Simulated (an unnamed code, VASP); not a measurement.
# Cross-check of Ga8Se5S3 (GaS0.37Se0.63, 2H beta-epsilon mixed) between VASP and the unnamed code, part 2 of 3

Wanted: the spread between two codes on one cell, functional and k mesh. The cell is invented: As first built, before any earlier steps moved the atoms or strained the cell (in the runner's words): 2x2x1 conventional cells of the GaSe type (32 atoms: 6 S, 16 Ga, 10 Se); Se/S share their sites, the best of 600 random draws by like-pair counts in two shells; start lattice by linear mixing of the end members' cells; atoms moved at random by 0.02 A. It may not be a known or stable phase. Of the first pair: The structure shown is the end of the unnamed-code relaxation below.

VASP 6.6.1 and the unnamed code.

So far: Set-up; the unnamed code: relaxation, PBE.

**3. VASP: single point, PBE, relaxed cell**

Level of this step: PBE; plane waves and PAW (S, Ga_d, Se); invented cell (VASP).

The same cell, functional and mesh now go to VASP, with its own data sets.

Lines of VASP's logs that name or quote its potential files are left out.

File INCAR:

```
SYSTEM = Ga8Se5S3
PREC = Accurate
ENCUT = 500
EDIFF = 1E-06
NELM = 120
ISMEAR = 0
SIGMA = 0.01
LREAL = Auto
ALGO = Normal
GGA = PE
NBANDS = 176
LORBIT = 11
LWAVE = .FALSE.
LCHARG = .FALSE.
ISIF = 2
LASPH = .TRUE.
GGA_COMPAT = .FALSE.
EFERMI = MIDGAP
KPAR = 4
```

File POSCAR:

```
Ga8Se5S3
1.0
    7.4944600000     -0.0009000000     -0.0157200000
   -3.7480100000      6.4918200000      0.0001800000
   -0.0336300000     -0.0189800000     18.3214200000
S Ga Se
6 16 10
Direct
    0.1623700000      0.3309800000      0.6256900000
    0.3347400000      0.1671400000      0.1248600000
    0.3380500000      0.1687700000      0.3724900000
    0.1623800000      0.8309100000      0.6256900000
    0.8349800000      0.1672200000      0.1253300000
    0.8349900000      0.6672600000      0.1253400000
    0.1672000000      0.3300800000      0.1813000000
    0.3260100000      0.1627800000      0.6820000000
    0.1723600000      0.3326400000      0.3161700000
    0.3308200000      0.1651400000      0.8167400000
    0.1672300000      0.8365500000      0.1812900000
    0.3260100000      0.6627500000      0.6820600000
    0.1723700000      0.8393100000      0.3161600000
    0.3308300000      0.6651600000      0.8167900000
    0.6685100000      0.3339700000      0.1816200000
    0.8340000000      0.1668300000      0.6819200000
    0.6667100000      0.3331100000      0.3165300000
    0.8319000000      0.1657600000      0.8165700000
    0.6728700000      0.8361400000      0.1814100000
    0.8340500000      0.6667600000      0.6819000000
    0.6711500000      0.8353300000      0.3161600000
    0.8318900000      0.6656000000      0.8165400000
    0.1656300000      0.3325200000      0.8824500000
    0.3346700000      0.6670800000      0.1159000000
    0.1656200000      0.8325700000      0.8824400000
    0.3383000000      0.6689000000      0.3812900000
    0.6625000000      0.3310100000      0.6163700000
    0.6654700000      0.3324800000      0.8818900000
    0.8380500000      0.1686100000      0.3818700000
    0.6625400000      0.8310500000      0.6164200000
    0.6655700000      0.8325000000      0.8818600000
    0.8380700000      0.6689200000      0.3818700000
```

File KPOINTS:

```
Automatic mesh
0
Gamma
3 3 1
0 0 0
```

The projector-augmented-wave data sets are S, Ga_d and Se (PBE family, release 64).

Started as:

```bash
mpirun -np 4 vasp_std
```

Numbers of over 12 decimals in the logs are rounded to 6 here.

What it wrote:

```text
[banner, memory and clock lines left out]
running    4 mpi-ranks, on    1 nodes
[...]
|                                                                             |
|           W    W    AA    RRRRR   N    N  II  N    N   GGGG   !!!           |
|           W    W   A  A   R    R  NN   N  II  NN   N  G    G  !!!           |
|           W    W  A    A  R    R  N N  N  II  N N  N  G       !!!           |
|           W WW W  AAAAAA  RRRRR   N  N N  II  N  N N  G  GGG   !            |
|           WW  WW  A    A  R   R   N   NN  II  N   NN  G    G                |
|           W    W  A    A  R    R  N    N  II  N    N   GGGG   !!!           |
|                                                                             |
|     Inconsistent Bravais lattice types found for crystalline and            |
|     reciprocal lattice:                                                     |
|                                                                             |
|        Crystalline: triclinic                                               |
[...]
|                                                                             |
|        The reciprocal lattice is base-centered monoclinic,                  |
|        whereas your k-lattice is triclinic.                                 |
|                                                                             |
|     Results are often still useful ...                                      |
|                                                                             |

 POSCAR, INCAR and KPOINTS ok, starting setup
[...]
entering main loop
       N       E                     dE             d eps       ncg     rms          rms(c)
DAV:   1     0.390845495974E+04    0.39085E+04   -0.12134E+05  1808   0.226E+03
DAV:   2     0.860362688994E+03   -0.30481E+04   -0.29624E+04  1808   0.664E+02
DAV:   3    -0.144767427405E+02   -0.87484E+03   -0.82935E+03  2232   0.232E+02
DAV:   4    -0.119538448089E+03   -0.10506E+03   -0.10320E+03  2136   0.775E+01
[...]
DAV:  18    -0.125659272489E+03    0.19053E-06   -0.21511E-05  2248   0.275E-02    0.114E-02
DAV:  19    -0.125659273644E+03   -0.11555E-05   -0.15719E-05  2256   0.290E-02    0.115E-02
DAV:  20    -0.125659274426E+03   -0.78234E-06   -0.58255E-06  1776   0.202E-02
   1 F= -.12565927E+03 E0= -.12565927E+03  d E =0.000000E+00
```

Hardware: 4 MPI ranks of AMD EPYC 9R14 (Zen 4), shared host.

OUTCAR, selected parts (step 3):

```text
  Total        0.3507181      0.3338600      0.4917643      0.0091597      0.0063753      0.0013639
  in kB        0.6304274      0.6001245      0.8839628      0.0164649      0.0114597      0.0024517
  external PRESSURE =       0.7048383 kB  Pullay stress =       0.0000000 kB

 POSITION                                       TOTAL-FORCE (eV/Angst)
 -----------------------------------------------------------------------------------
     -0.04468      2.13664     11.46104        -0.001642      0.000171     -0.011412
      1.87805      1.08237      2.28238        -0.001039     -0.001617     -0.014116
      1.88842      1.08825      6.81926        -0.003879     -0.000376      0.018180
     -1.91835      5.38210     11.46113        -0.000373      0.001910     -0.011658
      5.62677      1.08243      2.28313        -0.001655     -0.002330     -0.009159
      3.75269      4.32860      2.28340        -0.001354     -0.002477     -0.010288
      0.00983      2.13923      3.31910        -0.001667     -0.010511      0.011533
      1.81023      1.04350     12.49011        -0.009924     -0.006531      0.010372
      0.03437      2.15328      5.79003         0.013733     -0.006573     -0.019383
      1.83290      1.05626     14.95867         0.000537      0.001137     -0.020389
     -1.88820      5.42714      3.31901        -0.011296      0.006740      0.012427
     -0.06366      4.28921     12.49130        -0.009859     -0.005703      0.010203
     -1.86455      5.44249      5.78994         0.003053      0.011546     -0.018954
     -0.04110      4.30230     14.95967         0.000441     -0.000345     -0.022682
[...]
-----------------------------------------------------------------------------------
    total drift:                               -0.015051     -0.007532      0.015927

  FREE ENERGIE OF THE ION-ELECTRON SYSTEM (eV)
  ---------------------------------------------------
  free  energy   TOTEN  =      -125.6592744265 eV

  energy  without entropy=     -125.6592744265  energy(sigma->0) =     -125.65927443

[... 3 further parts left out ...]
[key lines of the parts left out:]
E-fermi :   2.4334
```

The run ends at a pressure of 0.07 GPa, with forces up to 0.029 eV/Å.

**4. Differences**

Known differences besides the potentials themselves: fixed occupations in the unnamed code, narrow Gaussian smearing in VASP; the data sets hold 532 valence electrons in the unnamed code (on PAW files that the input asks for by source) and 304 in VASP; the cutoff is 1020 eV in the unnamed code and 500 eV in VASP (PREC = Accurate, projectors in real space); the unnamed code's pressure holds a Pulay correction, VASP's none. Total energies have different zeros and are not compared.

The two programs side by side:

```csv
quantity,unnamed code,VASP,difference
pressure (GPa),0.00,0.07,-0.07
gap on the k mesh (eV),1.599,1.591,+0.008
```

The largest component of a force difference here is 28 meV/Å. A gap on the mesh is an upper bound, since the band edges may lie between its points.

**5. The unnamed code: relaxation, PBEsol**

The two programs are compared at the cell with which this relaxation starts, whose forces are those of its first step. The cell compared in this pair holds 754.90 Å³, against 891.32 Å³ for the pair before.

The structure compared here is the start of the unnamed-code relaxation; VASP solves that cell, so the two are compared at the walk's first step.

File input.yaml:

```yaml
crystal:
  lattice:
    - [7.40649, -0.00037, -0.0104]
    - [-3.70356, 6.41475, 0.00057]
    - [-0.02226, -0.01145, 15.88957]
  atoms:
    - { symbol: S, position: [0.1636, 0.33178, 0.6061] }
    - { symbol: S, position: [0.33448, 0.16695, 0.10541] }
    - { symbol: S, position: [0.33723, 0.16824, 0.3921] }
    - { symbol: S, position: [0.1636, 0.83163, 0.6061] }
    - { symbol: S, position: [0.83487, 0.16722, 0.10642] }
    - { symbol: S, position: [0.83489, 0.66711, 0.10643] }
    - { symbol: Ga, position: [0.16665, 0.32871, 0.17194] }
    - { symbol: Ga, position: [0.32639, 0.16306, 0.6718] }
    - { symbol: Ga, position: [0.17161, 0.3311, 0.32583] }
    - { symbol: Ga, position: [0.33123, 0.16536, 0.82567] }
    - { symbol: Ga, position: [0.16667, 0.83733, 0.17196] }
    - { symbol: Ga, position: [0.32622, 0.663, 0.67219] }
    - { symbol: Ga, position: [0.17162, 0.8398, 0.32585] }
    - { symbol: Ga, position: [0.33061, 0.66508, 0.82603] }
    - { symbol: Ga, position: [0.66748, 0.33344, 0.17157] }
    - { symbol: Ga, position: [0.83571, 0.16839, 0.6724] }
    - { symbol: Ga, position: [0.66517, 0.33222, 0.32576] }
    - { symbol: Ga, position: [0.83276, 0.16681, 0.82598] }
    - { symbol: Ga, position: [0.67308, 0.83624, 0.17184] }
    - { symbol: Ga, position: [0.83572, 0.66711, 0.6724] }
    - { symbol: Ga, position: [0.67032, 0.83482, 0.32548] }
    - { symbol: Ga, position: [0.83273, 0.66546, 0.82598] }
    - { symbol: Se, position: [0.16599, 0.33224, 0.9022] }
    - { symbol: Se, position: [0.33419, 0.66682, 0.09718] }
    - { symbol: Se, position: [0.16595, 0.83319, 0.9022] }
    - { symbol: Se, position: [0.3365, 0.66786, 0.40069] }
    - { symbol: Se, position: [0.66334, 0.33159, 0.59646] }
    - { symbol: Se, position: [0.6652, 0.33232, 0.90181] }
    - { symbol: Se, position: [0.83701, 0.16818, 0.40141] }
    - { symbol: Se, position: [0.66405, 0.83194, 0.5973] }
    - { symbol: Se, position: [0.66601, 0.83275, 0.90105] }
    - { symbol: Se, position: [0.83699, 0.66806, 0.4014] }
kpoints:
  mp_grid: { grid: [3, 3, 1] }
hamiltonian:
  xc: pbesol
scf:
  occupations: { method: fixed }
output:
  forces: true
  stress: true
relax:
  f_tol: 0.02
  max_steps: 45
  cell: { stress_tol: 0.1 }
```

Started as:

```bash
dft run input.yaml --threads 4 --pin off --max-ram 15360MiB --backend cpu --events-out ev --progress --plain --runs-dir out
```

What it wrote:

```text
[...]
Crystal: 32 atoms, lattice volume = 754.902 Å³
Basis set: ecut = 420 eV, 14827 PW (Γ), exchange–correlation on 100×100×216 points (8 copies of the dense FFT grid, shifted against one another)
Bands: 243, of which v1, the nominal top of the filled ones, is band 202 counted from 1 (201 counted from 0)
Symmetry: 1 space group operations
[...]
- { symbol: Se, position: [0.166083, 0.832959, 0.896451] }
    - { symbol: Se, position: [0.336513, 0.667954, 0.394475] }
    - { symbol: Se, position: [0.663883, 0.331732, 0.602744] }
    - { symbol: Se, position: [0.665513, 0.332482, 0.895751] }
    - { symbol: Se, position: [0.836542, 0.167994, 0.395373] }
    - { symbol: Se, position: [0.664163, 0.831873, 0.603168] }
    - { symbol: Se, position: [0.665910, 0.832681, 0.895372] }
    - { symbol: Se, position: [0.836540, 0.667952, 0.395371] }
[key lines of the parts left out:]
SCF converged after 8 iterations
Free energy (F): -119461.379277 eV
Fermi energy:    6.271277 eV
P = ⅓ Tr σ = 0.0021 GPa (0.021 kbar)
```

It took 3.2 min on 4 threads of Arm Neoverse V1, shared host; peak memory 3.4 GiB.

**6. VASP: single point, PBEsol, start cell, pair 2**

The same cell, functional and mesh now go to VASP, with its own data sets.

Changes to INCAR since step 3:

```diff
@@ -2,3 +2,3 @@
 PREC = Accurate
-ENCUT = 500
+ENCUT = 400
 EDIFF = 1E-06
@@ -9,3 +9,3 @@
 ALGO = Normal
-GGA = PE
+GGA = PS
 NBANDS = 176
```

File POSCAR:

```
Ga8Se5S3
1.0
    7.4064900000     -0.0003700000     -0.0104000000
   -3.7035600000      6.4147500000      0.0005700000
   -0.0222600000     -0.0114500000     15.8895700000
S Ga Se
6 16 10
Direct
    0.1635953662      0.3317822841      0.6061027627
    0.3344835253      0.1669481550      0.1054077277
    0.3372330540      0.1682394995      0.3921006879
    0.1635976519      0.8316302812      0.6060974203
    0.8348692921      0.1672126622      0.1064212140
    0.8348950132      0.6671074504      0.1064284721
    0.1666574131      0.3287159081      0.1719395722
    0.3263854330      0.1630636992      0.6717992659
    0.1716041833      0.3310954044      0.3258298342
    0.3312391440      0.1653652109      0.8256705895
    0.1666661560      0.8373250085      0.1719590935
    0.3262200034      0.6630059286      0.6721902968
    0.1716191926      0.8397980396      0.3258493562
    0.3306056057      0.6650735205      0.8260298552
    0.6674850023      0.3334364442      0.1715686318
    0.8357165948      0.1683944394      0.6724030586
    0.6651638788      0.3322149878      0.3257626444
    0.8327682027      0.1668132966      0.8259799167
    0.6730876162      0.8362471774      0.1718374664
    0.8357169013      0.6671044342      0.6723977557
    0.6703254406      0.8348220486      0.3254773752
    0.8327238499      0.6654609437      0.8259808802
    0.1659798017      0.3322329909      0.9021979083
    0.3341858181      0.6668126417      0.0971829602
    0.1659549982      0.8331878218      0.9021988018
    0.3364960237      0.6678533729      0.4006917042
    0.6633432681      0.3315912415      0.5964610599
    0.6652076823      0.3323234451      0.9018072066
    0.8370070819      0.1681758167      0.4014085349
    0.6640438645      0.8319396353      0.5972994770
    0.6660085351      0.8327469368      0.9010471538
    0.8369844277      0.6680549793      0.4013968815
```

KPOINTS is that of step 3.

Started as:

```bash
mpirun -np 4 vasp_std
```

What it wrote:

```text
[banner, memory and clock lines left out]
running    4 mpi-ranks, on    1 nodes
[...]
|                                                                             |
|               ----> ADVICE to this user running VASP <----                  |
|                                                                             |
|     You enforced a specific xc type in the INCAR file but a different       |
|     [... a line on the potential file left out ...]
|     I HOPE YOU KNOW WHAT YOU ARE DOING!                                     |
|                                                                             |

 LDA part: xc-table for (Slater+PW92), standard interpolation
 POSCAR, INCAR and KPOINTS ok, starting setup
[...]
entering main loop
       N       E                     dE             d eps       ncg     rms          rms(c)
DAV:   1     0.367012935490E+04    0.36701E+04   -0.10609E+05  1768   0.211E+03
DAV:   2     0.728241109809E+03   -0.29419E+04   -0.28661E+04  1856   0.618E+02
DAV:   3    -0.405307043824E+02   -0.76877E+03   -0.72071E+03  2184   0.215E+02
DAV:   4    -0.134068691208E+03   -0.93538E+02   -0.91893E+02  2192   0.732E+01
[...]
DAV:  16    -0.136979395001E+03    0.14062E-04   -0.51567E-05  2400   0.662E-02    0.186E-02
DAV:  17    -0.136979392696E+03    0.23054E-05   -0.31404E-05  2272   0.256E-02    0.647E-03
DAV:  18    -0.136979392904E+03   -0.20841E-06   -0.59499E-06  1576   0.138E-02
   1 F= -.13697939E+03 E0= -.13697939E+03  d E =0.000000E+00
```

Parts of OUTCAR (step 6):

```text
  Total       -5.5330862     -5.5560133     -2.8695746      0.0300147      0.0031455     -0.0087890
  in kB      -11.7432229    -11.7918825     -6.0902817      0.0637022      0.0066759     -0.0186534
  external PRESSURE =      -9.8751290 kB  Pullay stress =       0.0000000 kB

 POSITION                                       TOTAL-FORCE (eV/Angst)
 -----------------------------------------------------------------------------------
     -0.03060      2.12130      9.62920        -0.007457     -0.001769      0.155769
      1.85670      1.06960      1.67150        -0.008087     -0.004754      0.147925
      1.86590      1.07460      6.22690         0.001594      0.001067     -0.157172
     -1.88180      5.32770      9.62940        -0.005072     -0.006637      0.155331
      5.56180      1.07110      1.68240         0.009521     -0.005054      0.142943
      3.71060      4.27780      1.68280        -0.000213      0.009939      0.143469
      0.01310      2.10660      2.73050        -0.000805     -0.012287     -0.010885
      1.79850      1.03820     10.67130        -0.011929     -0.006215     -0.003161
      0.03750      2.12010      5.17570         0.015067     -0.007156      0.014575
      1.82250      1.05120     13.11620        -0.000764     -0.000240      0.033707
     -1.87050      5.36920      2.73110        -0.010766      0.005570     -0.011480
     -0.05430      4.24520     10.67780        -0.014452     -0.009217     -0.012240
     -1.84640      5.38330      5.17630         0.000941      0.016254      0.013473
     -0.03290      4.25670     13.12220        -0.001005     -0.000964      0.033217
[...]
-----------------------------------------------------------------------------------
    total drift:                               -0.005674     -0.000667     -0.034463

  FREE ENERGIE OF THE ION-ELECTRON SYSTEM (eV)
  ---------------------------------------------------
  free  energy   TOTEN  =      -136.9793929039 eV

  energy  without entropy=     -136.9793929039  energy(sigma->0) =     -136.97939290

[... 1 part as in an earlier step ...]

[... 2 further parts left out ...]
[key lines of the parts left out:]
E-fermi :   3.9140
```

The run ends at a pressure of -0.99 GPa, with forces up to 0.17 eV/Å.

**7. Side by side**

What differs besides the data sets and the points named for the pairs above, as far as they apply: the data sets hold 404 valence electrons in the unnamed code (on its default PAW (the set named soft_2) files) and 304 in VASP; the cutoff is 420 eV in the unnamed code and 400 eV in VASP (PREC = Accurate, projectors in real space); the unnamed code makes its cores anew for this functional, VASP keeps those of its PBE data sets. Total energies have different zeros and are not compared.

Forces on 10 of the 32 atoms, those with the largest forces and the largest differences (eV/Å; atoms numbered as in POSCAR):

```csv
atom,"unnamed code x, y, z","VASP x, y, z"
Ga10,"0.000, 0.000, 0.059","-0.001, 0.000, 0.034"
Ga18,"0.001, 0.001, 0.053","0.001, 0.001, 0.028"
Ga22,"0.001, 0.000, 0.053","0.002, 0.001, 0.028"
Se23,"-0.002, 0.007, -0.181","-0.002, 0.008, -0.168"
Se25,"0.005, -0.004, -0.180","0.005, -0.005, -0.166"
Se26,"0.010, 0.006, -0.178","0.005, 0.005, -0.165"
Se28,"0.000, 0.001, -0.192","0.002, 0.002, -0.173"
Se29,"-0.005, -0.009, -0.171","-0.011, -0.011, -0.151"
Se31,"-0.005, -0.003, -0.177","-0.004, -0.003, -0.154"
Se32,"-0.010, 0.001, -0.170","-0.017, 0.000, -0.150"
```

The forces differ by 11 meV/Å r.m.s., which is 17.2 % of the r.m.s. force of 0.064 eV/Å (both taken over all components).

**8. The unnamed code: relaxation, PBEsol**

This run makes the geometry at which the two programs are then compared. The cell compared in this pair holds 773.00 Å³, against 754.90 Å³ for the pair before.

The structure compared here is the end of the unnamed-code relaxation.

This is the run of step 5 again, met here at its other cell.

(Continued in part 3 of 3.)

[Lines on the potential files, build, host, timing and source positions are cut from VASP's logs without a mark.]

[Logs are printed without paths, hosts, clocks, repeated set-up lines and the standing remarks that a program may print on its own settings, such as how far it seeks lower states.]

[Hosts, paths, dates, database ids (printed as entryN), source tags and the programs' standing remarks are cut or masked in the printed files.]

[VASP runs that did not converge can be left out without a line of their own.]
